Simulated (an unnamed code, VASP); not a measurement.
# GaAs in two plane-wave programs

One calculation is typed for both programs; each brings its own data sets and cutoff. How far apart do they land? The cell is taken from a series of VASP runs on this material, whose earlier steps may have relaxed, scaled or displaced it; both programs get it as it stands.

Main program and level: unnamed code; plane waves, with VASP 6.6.1 beside it; zone-centre phonons at PBEsol and relaxation of cell and atoms at PBEsol with D3(BJ).

### 1. The starting structure

It takes space group F-43m (No. 216, cubic). The conventional cell has a = 5.661 Å, b = 5.661 Å, c = 5.661 Å, α = 90.00°, β = 90.00°, γ = 90.00°. Nearest to As lie 4 Ga at 2.45 Å. Ga has 4 As at 2.45 Å nearest. Farther neighbours are not listed.

Structure file:

```cif
data_structure
_symmetry_space_group_name_H-M 'F-43m'
_symmetry_Int_Tables_number 216
_cell_length_a 5.6610
_cell_length_b 5.6610
_cell_length_c 5.6610
_cell_angle_alpha 90.000
_cell_angle_beta 90.000
_cell_angle_gamma 90.000
_cell_volume 181.42
loop_
_atom_site_label
_atom_site_type_symbol
_atom_site_symmetry_multiplicity
_atom_site_Wyckoff_symbol
_atom_site_fract_x
_atom_site_fract_y
_atom_site_fract_z
_atom_site_occupancy
As1 As 4 c 0.25000 0.25000 0.25000 1
Ga1 Ga 4 a 0.00000 0.00000 0.00000 1
```

### 2. VASP: zone-centre phonons, PBEsol

Second derivatives magnify differences that forces hide, and they need a tight electronic threshold.

Lines of VASP's logs that name or quote its potential files are left out.

Input file INCAR:

```
SYSTEM = GaAs
PREC = Accurate
ENCUT = 450
EDIFF = 1E-08
NELM = 100
ISMEAR = 0
SIGMA = 0.03
LREAL = .FALSE.
ALGO = Normal
GGA = PS
NBANDS = 15
LORBIT = 11
LWAVE = .FALSE.
LCHARG = .FALSE.
KPAR = 8
IBRION = 8
LEPSILON = .TRUE.
LPEAD = .TRUE.
ISIF = 2
```

Input file POSCAR:

```
GaAs
1.0
    0.0000000000      2.8305139168      2.8305139168
    2.8305139168      0.0000000000      2.8305139168
    2.8305139168      2.8305139168      0.0000000000
As Ga
1 1
Direct
    0.7500000000      0.7500000000      0.7500000000
    0.0000000000      0.0000000000      0.0000000000
```

Input file KPOINTS:

```
Automatic mesh
0
Gamma
10 10 10
0 0 0
```

The projector-augmented-wave data sets are As and Ga_d (PBE family, release 64).

Launch:

```
$ mpirun -np 8 vasp_std
```

Numbers of over 12 decimals in the logs are rounded to 6 here.

Output:

```text
[banner, memory and clock lines left out]
running    8 mpi-ranks, on    1 nodes
 distrk:  each k-point on    1 cores,    8 groups
 distr:  one band on    1 cores,    1 groups

 POSCAR found type information on POSCAR AsGa
 POSCAR found :  2 types and       2 ions
|                                                                             |
|           W    W    AA    RRRRR   N    N  II  N    N   GGGG   !!!           |
|           W    W   A  A   R    R  NN   N  II  NN   N  G    G  !!!           |
|           W    W  A    A  R    R  N N  N  II  N N  N  G       !!!           |
|           W WW W  AAAAAA  RRRRR   N  N N  II  N  N N  G  GGG   !            |
|           WW  WW  A    A  R   R   N   NN  II  N   NN  G    G                |
|           W    W  A    A  R    R  N    N  II  N    N   GGGG   !!!           |
|                                                                             |
|     For optimal performance we recommend to set                             |
|       NCORE = 2 up to number-of-cores-per-socket                            |
|     NCORE specifies how many cores store one orbital (NPAR=cpu/NCORE).      |
|     This setting can greatly improve the performance of VASP for DFT.       |
|     The default, NCORE=1 might be grossly inefficient on modern             |
|     multi-core architectures or massively parallel machines. Do your        |
|     Unfortunately you need to use the default for GW and RPA                |
|     calculations (for HF NCORE is supported but not extensively tested      |
|     yet).                                                                   |
|                                                                             |

|                                                                             |
|               ----> ADVICE to this user running VASP <----                  |
|                                                                             |
|     You enforced a specific xc type in the INCAR file but a different       |
|     [... a line on the potential file left out ...]
|     I HOPE YOU KNOW WHAT YOU ARE DOING!                                     |
|                                                                             |

 LDA part: xc-table for (Slater+PW92), standard interpolation
 POSCAR, INCAR and KPOINTS ok, starting setup
 FFT: planning ... GRIDC
 FFT: planning ... GRID_SOFT
 FFT: planning ... GRID
 WAVECAR not read
 entering main loop
       N       E                     dE             d eps       ncg     rms          rms(c)
DAV:   1     0.783917444820E+02    0.78392E+02   -0.84679E+03  1450   0.152E+03
DAV:   2    -0.309463787624E+01   -0.81486E+02   -0.78167E+02  1571   0.301E+02
DAV:   3    -0.919711720579E+01   -0.61025E+01   -0.60789E+01  1760   0.665E+01
DAV:   4    -0.928780170469E+01   -0.90684E-01   -0.90667E-01  1650   0.916E+00
DAV:   5    -0.928909632709E+01   -0.12946E-02   -0.12946E-02  1851   0.995E-01    0.292E+00
DAV:   6    -0.912323568915E+01    0.16586E+00   -0.23756E-01  2162   0.968E+00    0.172E+00
DAV:   7    -0.909192667923E+01    0.31309E-01   -0.60297E-02  2087   0.214E+00    0.537E-01
DAV:   8    -0.909008981813E+01    0.18369E-02   -0.93535E-03  1809   0.117E+00    0.101E-01
DAV:   9    -0.909024992723E+01   -0.16011E-03   -0.70250E-04  1748   0.347E-01    0.427E-02
DAV:  10    -0.909028044312E+01   -0.30516E-04   -0.52167E-05  2059   0.723E-02    0.229E-02
DAV:  11    -0.909030096793E+01   -0.20525E-04   -0.24479E-05  1536   0.519E-02    0.240E-03
DAV:  12    -0.909030100172E+01   -0.33790E-07   -0.86804E-07  1883   0.145E-02    0.166E-03
DAV:  13    -0.909030103394E+01   -0.32220E-07   -0.19798E-07  1711   0.339E-03    0.573E-04
DAV:  14    -0.909030103223E+01    0.17080E-08   -0.38299E-09  1419   0.476E-04
   1 F= -.90903010E+01 E0= -.90903010E+01  d E =-.153672E-20
 Linear response reoptimize wavefunctions to high precision
DAV:   1    -0.909030105041E+01   -0.18178E-07   -0.85865E-10  1244   0.349E-04
DAV:   2    -0.909030105042E+01   -0.12733E-10   -0.11453E-10   971   0.989E-05
 Linear response to external field (no local field effect), progress :
  Direction:   1
       N       E                     dE             d eps       ncg     rms          rms(c)
RMM:   1    -0.207695421001E+00   -0.20770E+00    0.76013E+00   941   0.885E+00
RMM:   2    -0.202600150195E+01   -0.18183E+01   -0.63136E-03  1250   0.196E+00
RMM:   3    -0.204082343005E+01   -0.14822E-01   -0.31120E-02  1496   0.578E-01
RMM:   4    -0.204120526228E+01   -0.38183E-03   -0.88285E-04  1486   0.126E-01
RMM:   5    -0.204121340903E+01   -0.81467E-05   -0.54172E-05  1459   0.368E-02
[...]
Direction:   2
       N       E                     dE             d eps       ncg     rms          rms(c)
RMM:   1    -0.240467831652E+00   -0.24047E+00    0.78855E+00   951   0.893E+00
RMM:   2    -0.214772092791E+01   -0.19073E+01   -0.50858E-02  1272   0.202E+00
RMM:   3    -0.216091000909E+01   -0.13189E-01   -0.34586E-02  1491   0.587E-01
RMM:   4    -0.216123568336E+01   -0.32567E-03   -0.69566E-04  1489   0.116E-01
RMM:   5    -0.216124463713E+01   -0.89538E-05   -0.47338E-05  1455   0.335E-02
RMM:   6    -0.216124457360E+01    0.63530E-07   -0.34316E-06  1492   0.109E-02
RMM:   7    -0.216124486801E+01   -0.29441E-06   -0.14370E-06  1463   0.347E-03
[...]
change of polarisation eV/A/(eV/A) component  1 :     3.242     1.000     0.496
 dielectric tensor                  component  1 :    13.933     3.990     1.979
 Linear response to external field, progress :
  Direction:   2
       N       E                     dE             d eps       ncg     rms          rms(c)
RMM:   1    -0.209260960116E+00   -0.20926E+00    0.58990E+00  3477   0.796E+00
RMM:   2    -0.169069874655E+01   -0.14814E+01   -0.40922E-02  4575   0.182E+00    0.165E+00
RMM:   3    -0.166081994190E+01    0.29879E-01   -0.33743E-02 10241   0.104E+00    0.981E-01
RMM:   4    -0.172174769840E+01   -0.60928E-01   -0.38988E-02 11523   0.116E+00    0.128E-01
RMM:   5    -0.172701806529E+01   -0.52704E-02   -0.18919E-03  9604   0.277E-01    0.362E-02
RMM:   6    -0.173358644061E+01   -0.65684E-02   -0.26847E-04 10753   0.102E-01    0.204E-02
RMM:   7    -0.173369697628E+01   -0.11054E-03   -0.49730E-05  9908   0.378E-02    0.287E-03
RMM:   8    -0.173418066340E+01   -0.48369E-03   -0.40439E-06 10966   0.117E-02    0.884E-04
RMM:   9    -0.173414119198E+01    0.39471E-04    0.81502E-07 10732   0.389E-03    0.407E-04
RMM:  10    -0.173412100313E+01    0.20189E-04   -0.46320E-07 10872   0.130E-03    0.112E-04
RMM:  11    -0.173411652798E+01    0.44751E-05    0.34926E-07 10737   0.516E-04    0.272E-05
RMM:  12    -0.173411441748E+01    0.21105E-05    0.31954E-07  8889   0.205E-04    0.668E-06
 change of polarisation eV/A/(eV/A) component  2 :     0.936     3.242     0.463
 dielectric tensor                  component  2 :     3.735    13.933     1.846
 Linear response to external field, progress :
  Direction:   3
       N       E                     dE             d eps       ncg     rms          rms(c)
RMM:   1    -0.207090726347E+00   -0.20709E+00    0.59207E+00  3474   0.796E+00
RMM:   2    -0.169059842803E+01   -0.14835E+01   -0.41542E-02  4573   0.182E+00    0.165E+00
RMM:   3    -0.166082645624E+01    0.29772E-01   -0.33780E-02 10241   0.104E+00    0.981E-01
RMM:   4    -0.172179646087E+01   -0.60970E-01   -0.39138E-02 11525   0.116E+00    0.128E-01
RMM:   5    -0.172698522551E+01   -0.51888E-02   -0.18316E-03  9596   0.277E-01    0.363E-02
RMM:   6    -0.173358585436E+01   -0.66006E-02   -0.27658E-04 10748   0.102E-01    0.204E-02
RMM:   7    -0.173369619100E+01   -0.11034E-03   -0.56555E-05  9905   0.379E-02    0.285E-03
RMM:   8    -0.173417640970E+01   -0.48022E-03   -0.65629E-06 10976   0.117E-02    0.867E-04
RMM:   9    -0.173414242000E+01    0.33990E-04    0.24345E-07 10754   0.388E-03    0.414E-04
RMM:  10    -0.173412024384E+01    0.22176E-04   -0.10208E-06 10851   0.132E-03    0.106E-04
RMM:  11    -0.173411673880E+01    0.35050E-05    0.21993E-07 10745   0.527E-04    0.316E-05
RMM:  12    -0.173411434269E+01    0.23961E-05   -0.41778E-09  9110   0.211E-04    0.666E-06
 change of polarisation eV/A/(eV/A) component  3 :     0.765     0.731     3.242
 dielectric tensor                  component  3 :     3.051     2.917    13.933
 Linear response DOF=           2
 Linear response progress:
  Degree of freedom:   1/  2
       N       E                     dE             d eps       ncg     rms          rms(c)
RMM:   1    -0.440262022460E-01   -0.44026E-01    0.64742E-02 11244   0.150E+00
RMM:   2    -0.434524919142E-01    0.57371E-03   -0.41400E-03  9145   0.386E-01    0.807E-02
RMM:   3    -0.434323674341E-01    0.20124E-04   -0.35929E-04 10273   0.121E-01    0.451E-02
RMM:   4    -0.436338117348E-01   -0.20144E-03   -0.90281E-05 10197   0.532E-02    0.410E-03
RMM:   5    -0.436370336205E-01   -0.32219E-05   -0.98301E-06 10611   0.159E-02    0.230E-03
RMM:   6    -0.436251274335E-01    0.11906E-04   -0.58736E-07 10226   0.491E-03    0.613E-04
RMM:   7    -0.436243987453E-01    0.72869E-06   -0.13234E-07 10427   0.172E-03    0.232E-04
RMM:   8    -0.436236509084E-01    0.74784E-06   -0.36885E-07 10057   0.697E-04    0.424E-05
RMM:   9    -0.436236008586E-01    0.50050E-07   -0.36291E-07 10477   0.246E-04    0.110E-05
RMM:  10    -0.436235585770E-01    0.42282E-07   -0.44329E-07 10295   0.977E-05    0.346E-06
RMM:  11    -0.436235622384E-01   -0.36614E-08   -0.43108E-07 10273   0.407E-05    0.104E-06
RMM:  12    -0.436235611972E-01    0.10412E-08   -0.43732E-07  9727   0.208E-05    0.481E-07
RMM:  13    -0.436235593237E-01    0.18735E-08   -0.43764E-07  6581   0.121E-05    0.392E-07
RMM:  14    -0.436235566146E-01    0.27092E-08   -0.43773E-07  5962   0.907E-06    0.595E-08
 first order change of Fermi-energy   0.82110E-01
 force on displaced ion       1 direction 1 :  -9.169   0.000   0.000
 Born effective charge ion    1 direction 1 :  -2.112   0.000   0.000
 Linear response progress:
  Degree of freedom:   2/  2
       N       E                     dE             d eps       ncg     rms          rms(c)
RMM:   1    -0.165090750518E+00   -0.16509E+00    0.73887E-02  6500   0.801E+00
RMM:   2    -0.163610984492E+00    0.14798E-02   -0.24672E-02  9770   0.133E+00    0.426E-02
RMM:   3    -0.163851750540E+00   -0.24077E-03   -0.33131E-03 10212   0.384E-01    0.276E-02
RMM:   4    -0.163618484379E+00    0.23327E-03   -0.13224E-03 10818   0.162E-01    0.756E-03
RMM:   5    -0.163615727164E+00    0.27572E-05   -0.99923E-05 10710   0.404E-02    0.370E-03
RMM:   6    -0.163615726853E+00    0.31069E-09   -0.37110E-05 10467   0.150E-02    0.386E-04
RMM:   7    -0.163611310913E+00    0.44159E-05   -0.23657E-06 10608   0.628E-03    0.252E-04
RMM:   8    -0.163613001116E+00   -0.16902E-05   -0.76898E-06 10358   0.265E-03    0.533E-05
RMM:   9    -0.163612740187E+00    0.26093E-06   -0.13334E-06 10640   0.117E-03    0.208E-05
RMM:  10    -0.163612818537E+00   -0.78350E-07   -0.10790E-06 10628   0.528E-04    0.747E-06
RMM:  11    -0.163612672365E+00    0.14617E-06   -0.25207E-07 10378   0.249E-04    0.260E-06
RMM:  12    -0.163612729699E+00   -0.57334E-07   -0.76116E-07 10646   0.126E-04    0.214E-06
RMM:  13    -0.163612688975E+00    0.40723E-07   -0.17997E-07 10696   0.684E-05    0.107E-06
RMM:  14    -0.163612700761E+00   -0.11786E-07   -0.18683E-07 10796   0.420E-05    0.273E-07
RMM:  15    -0.163612693816E+00    0.69447E-08   -0.14102E-07  9350   0.281E-05    0.242E-07
RMM:  16    -0.163612686023E+00    0.77933E-08   -0.54199E-08  7796   0.224E-05    0.323E-08
 first order change of Fermi-energy  -0.83689E-01
 force on displaced ion       2 direction 1 :  -9.125  -0.000  -0.000
 Born effective charge ion    2 direction 1 :   2.111   0.000   0.000
 Born effective charges drift removed
 Linear response finished
```

Hardware: 8 MPI ranks of Intel Xeon 6975P-C (Granite Rapids), shared host.

OUTCAR, selected parts (step 2):

```text
ion  position               nearest neighbor table
   1  0.750  0.750  0.750-   2 2.45   2 2.45   2 2.45   2 2.45
   2  0.000  0.000  0.000-   1 2.45   1 2.45   1 2.45   1 2.45

  LATTYP: Found a face centered cubic cell.
 ALAT       =     5.6610278336

 Subroutine GETGRP returns: Found 24 space group operations
 (whereof 24 operations were pure point group operations)

The static configuration has the point symmetry T_d .

 Found     47 irreducible k-points:

   k-points           NKPTS =     47   k-points in BZ     NKDIM =     47   number of bands    NBANDS=     15

   dimension x,y,z NGX =    28 NGY =   28 NGZ =   28
   dimension x,y,z NGXF=    56 NGYF=   56 NGZF=   56

   ENCUT  =  450.0 eV  33.07 Ry    5.75 a.u.   6.92  6.92  6.92*2*pi/ulx,y,z

   NELECT =      18.0000    total number of electrons

 k-points in reciprocal lattice and weights: Automatic mesh
   0.00000000  0.00000000  0.00000000       0.001
   0.10000000  0.00000000  0.00000000       0.008
   0.20000000  0.00000000  0.00000000       0.008
   0.30000000  0.00000000  0.00000000       0.008
   0.40000000  0.00000000  0.00000000       0.008
   0.50000000  0.00000000  0.00000000       0.004
   0.10000000  0.10000000  0.00000000       0.006
   0.20000000  0.10000000  0.00000000       0.024
   0.30000000  0.10000000  0.00000000       0.024
[...]
-0.30000000  0.40000000  0.20000000       0.024
  -0.30000000  0.50000000  0.20000000       0.012

 average (electrostatic) potential at core
       1 -50.2491       2 -66.2573

  Total        0.0003240      0.0003240      0.0003240      0.0000000     -0.0000000      0.0000000
  in kB        0.0114450      0.0114450      0.0114450      0.0000000     -0.0000000      0.0000000
  external PRESSURE =       0.0114450 kB  Pullay stress =       0.0000000 kB

  energy-cutoff  :      450.00
  volume of cell :       45.36
      direct lattice vectors                 reciprocal lattice vectors
     0.000000000  2.830513917  2.830513917    -0.176646367  0.176646367  0.176646367
     2.830513917  0.000000000  2.830513917     0.176646367 -0.176646367  0.176646367
     2.830513917  2.830513917  0.000000000     0.176646367  0.176646367 -0.176646367

 POSITION                                       TOTAL-FORCE (eV/Angst)
 -----------------------------------------------------------------------------------
      4.24577      4.24577      4.24577        -0.000000     -0.000000     -0.000000
      0.00000      0.00000      0.00000         0.000000      0.000000      0.000000
 -----------------------------------------------------------------------------------
    total drift:                               -0.000001     -0.000001     -0.000000

 MACROSCOPIC STATIC DIELECTRIC TENSOR (including local field effects in DFT)
 ------------------------------------------------------
          13.932861    -0.000000     0.000000
           0.000000    13.932861    -0.000000
          -0.000000     0.000000    13.932861
 ------------------------------------------------------

 PIEZOELECTRIC TENSOR (including local field effects)  for field in x, y, z        (C/m^2)
          XX          YY          ZZ          XY          YZ          ZX
  --------------------------------------------------------------------------------
  x    -0.00000     0.00000     0.00000     0.00000     0.82303     0.00000
  y     0.00000     0.00000     0.00000     0.00000     0.00000     0.82303
  z     0.00000     0.00000     0.00000     0.82303     0.00000     0.00000

 BORN EFFECTIVE CHARGES (including local field effects) (in |e|, cummulative output)
 ---------------------------------------------------------------------------------
 ion    1
    1    -2.11611     0.00000     0.00000
    2    -0.00000    -2.11611     0.00000
    3     0.00000    -0.00000    -2.11611
 ion    2
    1     2.11611    -0.00000    -0.00000
    2     0.00000     2.11611     0.00000
    3    -0.00000     0.00000     2.11611

 Eigenvectors and eigenvalues of the dynamical matrix
 ----------------------------------------------------

   1 f  =    7.867359 THz    49.432072 2PiTHz  262.426836 cm-1    32.536766 meV
             X         Y         Z           dx          dy          dz
      4.245771  4.245771  4.245771     0.000000    0.695152    0.000000
      0.000000  0.000000  0.000000     0.000000   -0.718863    0.000000

   2 f  =    7.867359 THz    49.432072 2PiTHz  262.426836 cm-1    32.536766 meV
             X         Y         Z           dx          dy          dz
      4.245771  4.245771  4.245771    -0.695152    0.000000    0.000000
      0.000000  0.000000  0.000000     0.718863    0.000000    0.000000

   3 f  =    7.867359 THz    49.432072 2PiTHz  262.426836 cm-1    32.536766 meV
             X         Y         Z           dx          dy          dz
      4.245771  4.245771  4.245771     0.000000    0.000000   -0.695152
      0.000000  0.000000  0.000000     0.000000    0.000000    0.718863

   4 f/i=    0.009504 THz     0.059718 2PiTHz    0.317031 cm-1     0.039307 meV
             X         Y         Z           dx          dy          dz
      4.245771  4.245771  4.245771     0.718863    0.000000    0.000000
      0.000000  0.000000  0.000000     0.695152    0.000000    0.000000

   5 f/i=    0.009504 THz     0.059718 2PiTHz    0.317031 cm-1     0.039307 meV
             X         Y         Z           dx          dy          dz
      4.245771  4.245771  4.245771     0.000000   -0.718863    0.000000
      0.000000  0.000000  0.000000     0.000000   -0.695152    0.000000

   6 f/i=    0.009504 THz     0.059718 2PiTHz    0.317031 cm-1     0.039307 meV
             X         Y         Z           dx          dy          dz
      4.245771  4.245771  4.245771     0.000000    0.000000    0.718863
      0.000000  0.000000  0.000000     0.000000    0.000000    0.695152

 MACROSCOPIC STATIC DIELECTRIC TENSOR IONIC CONTRIBUTION
 ------------------------------------------------------
           1.953173     0.000000     0.000000
           0.000000     1.953173    -0.000000
           0.000000    -0.000000     1.953173
 ------------------------------------------------------

 ELASTIC MODULI CONTR FROM IONIC RELAXATION (kBar)
 Direction    XX          YY          ZZ          XY          YZ          ZX
 --------------------------------------------------------------------------------
 XX          -0.0000     -0.0000     -0.0000      0.0000      0.0000     -0.0000
 YY          -0.0000     -0.0000     -0.0000      0.0000      0.0000     -0.0000
 ZZ          -0.0000     -0.0000     -0.0000     -0.0000      0.0000     -0.0000
 XY           0.0000      0.0000     -0.0000   -182.2480     -0.0000     -0.0000
 YZ           0.0000      0.0000      0.0000     -0.0000   -182.2480     -0.0000
 ZX          -0.0000     -0.0000     -0.0000     -0.0000     -0.0000   -182.2480
 --------------------------------------------------------------------------------

 PIEZOELECTRIC TENSOR IONIC CONTR  for field in x, y, z        (C/m^2)
          XX          YY          ZZ          XY          YZ          ZX
  --------------------------------------------------------------------------------
  x     0.00000     0.00000     0.00000    -0.00000    -0.56140    -0.00000
  y    -0.00000    -0.00000    -0.00000    -0.00000    -0.00000    -0.56140
  z     0.00000     0.00000    -0.00000    -0.56140    -0.00000     0.00000
```

With a direct gap this small, the dielectric response converges slowly with the mesh, so tensor and charges are uncertain; a mesh that holds the point of the least gap tends to give too large a tensor.

(Continued in part 2 of 2.)

[Lines on the potential files, build, host, timing and source positions are cut from VASP's logs without a mark.]

[Logs are printed without paths, hosts, clocks, repeated set-up lines and the standing remarks that a program may print on its own settings, such as how far it seeks lower states.]

[Hosts, paths, dates, database ids (printed as entryN), source tags and the programs' standing remarks are cut or masked in the printed files.]
